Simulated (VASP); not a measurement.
# AlN in VASP: a series of runs, part 2 of 2

VASP 6.6.1. Earlier steps stand in the parts before.

**4. Single point, PBE**

File INCAR:

```
SYSTEM = AlN
PREC = Accurate
ENCUT = 520
EDIFF = 1E-6
ISMEAR = 0
SIGMA = 0.01
LREAL = .False.
LASPH = .True.
NELM = 120
ALGO = Normal
ISIF = 2
LWAVE = .False.
LCHARG = .False.
GGA = PE
NBANDS = 26
GGA_COMPAT = .False.
```

File KPOINTS:

```
Automatic mesh
0
Gamma
  3 3 2
  0 0 0
```

File POSCAR:

```
AlN
1.0
    6.2260000000      0.0000000000      0.0000000000
   -1.5565000000      2.6959370000      0.0000000000
    0.0000000000      0.0000000000      4.9810000000
Al N
4 4
Direct
    0.1727987991      0.6769208628      0.0012342903
    0.3250024022      0.3244567659      0.4916020879
    0.6662680396      0.6598154927      0.0052138125
    0.8369749465      0.3346617521      0.5103906846
    0.1600719856      0.6354899985      0.3785203774
    0.3263024806      0.3237052646      0.8625123469
    0.6679048424      0.6703042393      0.3870682594
    0.8249132846      0.3048873175      0.8849747039
```

Command:

```
cat potpaw_PBE.64/Al/POTCAR potpaw_PBE.64/N/POTCAR > POTCAR
mpirun -np 1 vasp_std > vasp.out
```

Run time: 16 s. Hardware: 1 thread of Intel Xeon Platinum 8488C (Sapphire Rapids), shared host; peak memory 0.19 GiB.

The run converged. Its results:

| Quantity | Value |
| --- | --- |
| Free energy | -59.1473 eV |
| Pressure | 4.2 GPa |
| Largest force | 1.812 eV/Å |
| Band gap on the k mesh | 4.08 eV |

Forces in eV/Å, atoms in the order of the input:
```
Al  -0.610 -0.967 -0.730
Al   1.386 -0.351  0.083
Al  -0.026 -0.601 -0.276
Al  -0.914 -0.525 -0.554
N   -0.323  1.416 -0.306
N    0.291  0.278  1.766
N   -0.113 -0.514 -0.241
N    0.310  1.263  0.257
```

Stress tensor (GPa, compression positive):
```
 1.94 -2.32 -0.19
-2.32  4.18 -1.92
-0.19 -1.92  6.44
```

Levels at points of the mesh, in eV from the valence-band top:
| k point | band 12 | band 13 | band 14 | band 15 | band 16 | band 17 | band 18 | band 19 | band 20 | band 21 |
| --- | --- | --- | --- | --- | --- | --- | --- | --- | --- | --- |
| (0.00, 0.00, 0.00) | -0.77 | -0.64 | -0.15 | -0.07 | 0.00 | 4.08 | 5.73 | 5.83 | 6.62 | 8.11 |
| (0.00, 0.00, 0.50) | -1.35 | -0.56 | -0.54 | -0.45 | -0.27 | 5.22 | 5.32 | 6.39 | 6.49 | 9.07 |

Caveat: the k points lie up to 0.67 Å⁻¹ apart; forces of over 1 eV/Å act on the atoms, so gaps and moduli don't describe the material at rest.

**5. Molecular dynamics, PBE**

File INCAR:

```
ALGO     = Normal         # electronic algorithm
EDIFF    = 1E-5           # SCF threshold, eV
ENCUT    = 440            # plane-wave cutoff, eV
GGA      = PE             # functional
GGA_COMPAT= F            
IBRION   = 0              # ionic algorithm
ISIF     = 2              # what is computed and relaxed
ISMEAR   = 0              # smearing method
ISYM     = 0            
LANGEVIN_GAMMA= 20 20        
LASPH    = T              # aspherical terms in the spheres
LCHARG   = F              # write CHGCAR
LREAL    = F              # projectors in reciprocal space
LWAVE    = F              # write WAVECAR
MAXMIX   = 40           
MDALGO   = 3            
NBANDS   = 26             # bands
NELM     = 120            # most SCF steps
NELMIN   = 4            
NSW      = 12             # ionic steps
POTIM    = 2.0            # step
PREC     = Normal         # precision mode
RANDOM_SEED= 440 0 0      
SIGMA    = 0.01           # smearing width, eV
TEBEG    = 800.0        
TEEND    = 800.0
```

File KPOINTS:

```
k-points
0
Gamma
  3 3 2
```

File POSCAR:

```
AlN
1.0
    6.2260000000      0.0000000000      0.0000000000
   -1.5565000000      2.6959370000      0.0000000000
    0.0000000000      0.0000000000      4.9810000000
Al N
4 4
Direct
    0.1666666667      0.6666666667      0.0000000000
    0.3333333333      0.3333333333      0.5000000000
    0.6666666667      0.6666666667      0.0000000000
    0.8333333333      0.3333333333      0.5000000000
    0.1666666667      0.6666666667      0.3800000000
    0.3333333333      0.3333333333      0.8800000000
    0.6666666667      0.6666666667      0.3800000000
    0.8333333333      0.3333333333      0.8800000000
```

Potentials or basis: VASP PAW PBE potentials, release 64 (Al, N).

Command:

```
cat potpaw_PBE.64/Al/POTCAR potpaw_PBE.64/N/POTCAR > POTCAR
mpirun -np 1 vasp_std > vasp.out
```

OUTCAR:

```text
EDIFF = 1E-5
   ENCUT = 440
   GGA = PE
   IBRION = 0
   ISIF = 2
   ISMEAR = 0
   ISYM = 0
   LASPH = T
   LREAL = F
   NELM = 120
   NELMIN = 4
   NSW = 12
   POTIM = 2.0
   PREC = Normal
   TEBEG = 800.0

 ion  position               nearest neighbor table
   1  0.167  0.667  0.000-   5 1.89   6 1.89   6 1.89   8 1.89   2 3.07   2 3.07   2 3.07   2 3.07
                             4 3.07   4 3.07   3 3.11   3 3.11   3 3.11   3 3.11
   2  0.333  0.333  0.500-   6 1.89   5 1.89   5 1.89   7 1.89   1 3.07   1 3.07   1 3.07   1 3.07
                             3 3.07   3 3.07   4 3.11   4 3.11   4 3.11   4 3.11
   3  0.667  0.667  0.000-   7 1.89   8 1.89   8 1.89   6 1.89   4 3.07   4 3.07   4 3.07   4 3.07
                             2 3.07   2 3.07   1 3.11   1 3.11   1 3.11   1 3.11
   4  0.833  0.333  0.500-   8 1.89   7 1.89   7 1.89   5 1.89   3 3.07   3 3.07   3 3.07   3 3.07
                             1 3.07   1 3.07   2 3.11   2 3.11   2 3.11   2 3.11
   5  0.167  0.667  0.380-   1 1.89   2 1.89   2 1.89   4 1.89
   6  0.333  0.333  0.880-   2 1.89   1 1.89   1 1.89   3 1.89
   7  0.667  0.667  0.380-   3 1.89   4 1.89   4 1.89   2 1.89
   8  0.833  0.333  0.880-   4 1.89   3 1.89   3 1.89   1 1.89

IMPORTANT INFORMATION: All symmetrisations will be switched off!
NOSYMM: (Re-)initialisation of all symmetry stuff for point group C_1.

----------------------------------------------------------------------------------------

                                     Primitive cell
[... 147 lines left out ...]
  external PRESSURE =      22.7080323 kB  Pullay stress =       0.0000000 kB
[... 133 lines left out ...]
  ENERGY OF THE ELECTRON-ION-THERMOSTAT SYSTEM (eV)
  ---------------------------------------------------
% ion-electron   TOTEN  =       -59.331167  see above
  kinetic energy EKIN   =         0.672224
  kin. lattice  EKIN_LAT=         0.000000  (temperature  650.07 K)
  nose potential ES     =         0.000000
  nose kinetic   EPS    =         0.000000
  ---------------------------------------------------
  total energy   ETOTAL =       -58.658942 eV

[... ionic steps 4 to 9 ...]

--------------------------------------- Ionic step       10  -------------------------------------------

 number of electron      32.0000010 magnetization

------------------------ aborting loop because EDIFF is reached ----------------------------------------
[... 99 lines left out ...]
--------------------------------------- Ionic step       12  -------------------------------------------

 number of electron      32.0000011 magnetization

 Free energy of the ion-electron system (eV)
  ---------------------------------------------------
  ext. energy  EPLUGINS =         0.00000000
  ---------------------------------------------------
  free energy    TOTEN  =       -58.92380557 eV

  energy without entropy =      -58.92380557  energy(sigma->0) =      -58.92380557

 E-fermi :   6.3166     XC(G=0): -10.9056

 val. band max:        6.1960679303   @ k =   0.0000   0.0000   0.0000
 cond. band min:      10.1417591088   @ k =   0.0000   0.0000   0.0000
 fundamental gap:      3.9456911785
 Fermi energy:         6.3165846755

 k-point     1 :       0.0000    0.0000    0.0000
  band No.  band energies     occupation
      1      -9.0642      2.00000
      2      -7.1500      2.00000
      3      -6.8528      2.00000
      4      -6.2544      2.00000
      5       0.0617      2.00000
      6       0.7423      2.00000
[... 320 lines left out ...]
  ENERGY OF THE ELECTRON-ION-THERMOSTAT SYSTEM (eV)
  ---------------------------------------------------
% ion-electron   TOTEN  =       -58.923806  see above
  kinetic energy EKIN   =         0.591448
  kin. lattice  EKIN_LAT=         0.000000  (temperature  571.95 K)
  nose potential ES     =         0.000000
  nose kinetic   EPS    =         0.000000
  ---------------------------------------------------
  total energy   ETOTAL =       -58.332358 eV
```

CONTCAR:

```text
AlN
   1.00000000000000
     6.2260000000000000    0.0000000000000000    0.0000000000000000
    -1.5565000000000000    2.6959369999999998    0.0000000000000000
     0.0000000000000000    0.0000000000000000    4.9809999999999999
  Al              N
     4     4
Direct
     0.1653367600058189    0.6800200446857462    0.0236460983077998
     0.3396763757289211    0.3354021265794703    0.5123844005482625
     0.6767721384460340    0.7110009239536950   -0.0024434888782667
     0.8288407319252828    0.3328363265899084    0.4829076012196963
     0.1746428767118334    0.6595888848600676    0.3912214103975792
     0.3321818532145769    0.3801975156904193    0.8815417030748873
     0.6725838633505669    0.6648523354658783    0.3771589553396169
     0.8477803793184018    0.3504405074071428    0.8696133942877772

 -0.68193534E-02  0.15796003E-02 -0.18719817E-02
  0.29018354E-02 -0.48949697E-02  0.38916294E-02
  0.43181617E-02  0.23270892E-02 -0.21872426E-02
  0.33723158E-02 -0.44334071E-02  0.53242036E-02
 -0.11261827E-01  0.56098049E-02  0.15687935E-02
  0.67208619E-02  0.54562387E-03 -0.38048216E-02
 -0.86567886E-03  0.11415710E-01 -0.69971961E-02
 -0.61864816E-02  0.11145839E-01 -0.43541145E-02

           1
   2.00000000000000
  0.10000000E+01  0.00000000E+00  0.00000000E+00  0.00000000E+00
  0.16343911E+00  0.68119188E+00  0.22894449E-01
  0.33970070E+00  0.33177076E+00  0.51394699E+00
  0.67859087E+00  0.71272729E+00  0.99667828E+00
  0.82910179E+00  0.32954737E+00  0.48504541E+00
  0.17206562E+00  0.66375056E+00  0.39185132E+00
  0.33444201E+00  0.38060229E+00  0.88001397E+00
[... 16 lines left out ...]
  0.00000000E+00  0.00000000E+00  0.00000000E+00
  0.00000000E+00  0.00000000E+00  0.00000000E+00
```

It took 45 s on 1 thread of Intel Xeon Platinum 8488C (Sapphire Rapids), shared host; peak memory 0.16 GiB.

The path:
| step | potential energy change (eV) | largest force (eV/Å) | pressure (GPa) | volume (Å³) | temperature (K) |
| --- | --- | --- | --- | --- | --- |
| 1 | 0.0000 | 0.1612 | 2.27 | 83.61 | 720 |
| 2 | 0.0265 | 0.6284 | 2.44 | 83.61 | 644 |
| 3 | 0.0978 | 1.1027 | 2.69 | 83.61 | 650 |
| 4 | 0.2303 | 1.7162 | 3.24 | 83.61 | 638 |
| 5 | 0.4044 | 2.2144 | 3.88 | 83.61 | 502 |
| 6 | 0.5743 | 2.7473 | 4.54 | 83.61 | 338 |
| 7 | 0.7130 | 3.2689 | 4.99 | 83.61 | 245 |
| 8 | 0.7785 | 3.4254 | 5.08 | 83.61 | 249 |
| 9 | 0.7564 | 3.1629 | 4.83 | 83.61 | 280 |
| 10 | 0.6843 | 2.8711 | 4.44 | 83.61 | 338 |
| 11 | 0.5834 | 2.4326 | 3.95 | 83.61 | 442 |
| 12 | 0.5052 | 2.2237 | 3.56 | 83.61 | 572 |

Caveat: the k points lie up to 0.67 Å⁻¹ apart; the cutoff is under 1.25 times the usual one of these potentials, so pressure, stress and relaxed cells hold a basis-set (Pulay) error.

**6. Summary**

| task | cell | cutoff (eV) | gap on the mesh (eV) | pressure (GPa) | largest force (eV/Å) |
| --- | --- | --- | --- | --- | --- |
| single point | as given, atomic positions A | 520 | 4.24 | 3.6 | 0.64 |
| single point | as given, atomic positions B | 520 | 4.21 | 4.1 | 1.89 |
| single point | as given, atomic positions C | 520 | 4.08 | 4.2 | 1.81 |
| molecular dynamics | as given, atomic positions D | 440 | - | - | - |

Alike in all rows: level PBE; potentials or basis VASP PAW PBE potentials, release 64 (Al, N); no spin polarisation; k mesh 3 × 3 × 2; smearing gaussian 0.01 eV.

Caveats: all runs use coarse meshes; forces of over 1 eV/Å act on the atoms, so gaps and moduli don't describe the material at rest (at least some runs); the cutoff is under 1.25 times the usual one of these potentials, so pressure, stress and relaxed cells hold a basis-set (Pulay) error (at least some runs).

Absolute energies hang on the potentials; compare differences alone.
